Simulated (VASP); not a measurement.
Wanted: the native input for a VASP 6.6.1 run.

```yaml
Task: single point
Functional: PBEsol
Potentials_or_basis: VASP PAW PBE potentials, release 64 (Nb_sv, B)
Cutoff: 520 eV
k_mesh: 15 × 15 × 12
Occupations: gaussian, width 0.1 eV
Spin: no spin polarisation
Dipole_correction: no
Further_INCAR_settings: ALGO = Normal; EDIFF = 1e-06; NBANDS = 16
```

The structure of NbB2 lies in POSCAR:

```
NbB2
1.0
    3.1494130296      0.0000000000      0.0000000000
   -1.5747065148      2.7274716907      0.0000000000
    0.0000000000      0.0000000000      3.3681331717
Nb B
1 2
Direct
    0.0000000000      0.0000000000      0.0000000000
    0.3333333333      0.6666666667      0.5000000000
    0.6666666667      0.3333333333      0.5000000000
```

This cell differs from its parent crystal: volume scaled by 1.06, then relaxed in part.

The input as run:

INCAR

```
ALGO     = Normal         # electronic algorithm
EDIFF    = 1E-6           # SCF threshold, eV
ENCUT    = 520            # plane-wave cutoff, eV
GGA      = PS             # functional
ISIF     = 2              # what is computed and relaxed
ISMEAR   = 0              # smearing method
LASPH    = T              # aspherical terms in the spheres
LCHARG   = T              # write CHGCAR
LELF     = T              # ELF
LREAL    = F              # projectors in reciprocal space
LVHAR    = T            
LWAVE    = F              # write WAVECAR
NBANDS   = 16             # bands
NELM     = 80             # most SCF steps
PREC     = Accurate       # precision mode
SIGMA    = 0.1            # smearing width, eV
```

KPOINTS

```
k-points
0
Gamma
  15 15 12
```

Potentials or basis: VASP PAW PBE potentials, release 64 (Nb_sv, B).

Run with:

```console
$ cat potpaw_PBE.64/Nb_sv/POTCAR potpaw_PBE.64/B/POTCAR > POTCAR
$ mpirun -np 1 vasp_std > vasp.out
```

Results of the run:

```yaml
Pressure: -15.8 GPa
```

Caveat: the PAW data sets were made with another functional, which shifts forces and pressure a little.

Wall time 91 s on 1 thread of Intel Xeon 8259CL, on a shared host, peak memory 0.21 GiB.
